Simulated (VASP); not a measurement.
A run of VASP 6.6.1 is set up as follows.

The input INCAR:

```
SYSTEM = IrPt
PREC     = Accurate       ! precision mode
ENCUT    = 520            ! plane-wave cutoff, eV
EDIFF    = 1E-6           ! SCF threshold, eV
ISMEAR   = 0              ! smearing method
SIGMA    = 0.15           ! smearing width, eV
LREAL    = .FALSE.        ! projectors in reciprocal space
LASPH    = .TRUE.         ! aspherical terms in the spheres
NELM     = 100            ! most SCF steps
ALGO     = Normal         ! electronic algorithm
ISIF     = 2              ! what is computed and relaxed
LWAVE    = .FALSE.        ! write WAVECAR
LCHARG   = .TRUE.         ! write CHGCAR
GGA      = PS             ! functional
LELF     = .TRUE.         ! ELF
LVHAR    = .TRUE.       
NBANDS   = 16             ! bands
```

KPOINTS

```
Automatic mesh
0
G
  12 12 12
  0 0 0
```

The input POSCAR:

```
IrPt
1.0
    1.3924249017      0.8039168918      4.8371741919
   -1.3924249017      0.8039168918      4.8371741919
    0.0000000000     -1.6078337837      4.8371741919
Ir Pt
1 1
Direct
    0.0000000000      0.0000000000      0.0000000000
    0.5000000000      0.5000000000      0.5000000000
```

Potentials or basis: VASP PAW PBE potentials, release 64 (Ir, Pt).

The run is started by

```bash
$ cat potpaw_PBE.64/Ir/POTCAR potpaw_PBE.64/Pt/POTCAR > POTCAR
$ mpirun -np 1 vasp_std > vasp.out
```

Question: Predict the pressure.

Answer: -26.2 GPa.

Question: What does it give for the band gap on the k mesh?

Answer: Zero (an odd number of electrons rules out a gap without spin polarisation).

Stress tensor (GPa, compression positive):
```
-21.61   0.00   0.00
  0.00 -21.61   0.00
  0.00   0.00 -35.44
```

Caveat: the cell differs from its parent crystal (strain +0.0750 x Voigt [0, 0, 1, 0, 0, 0]); the stress differs along the axes, from -35 to -22 GPa; the PAW data sets were made with another functional, which shifts forces and pressure a little; spin-orbit coupling is left out, which moves the levels of the heavy elements.

Run time: the PBEsol single point behind this (2 atoms in its input) took 1.9 min (wall time) on one MPI rank of Intel Xeon Platinum 8559C (Emerald Rapids). The host was shared, so the time is rough.
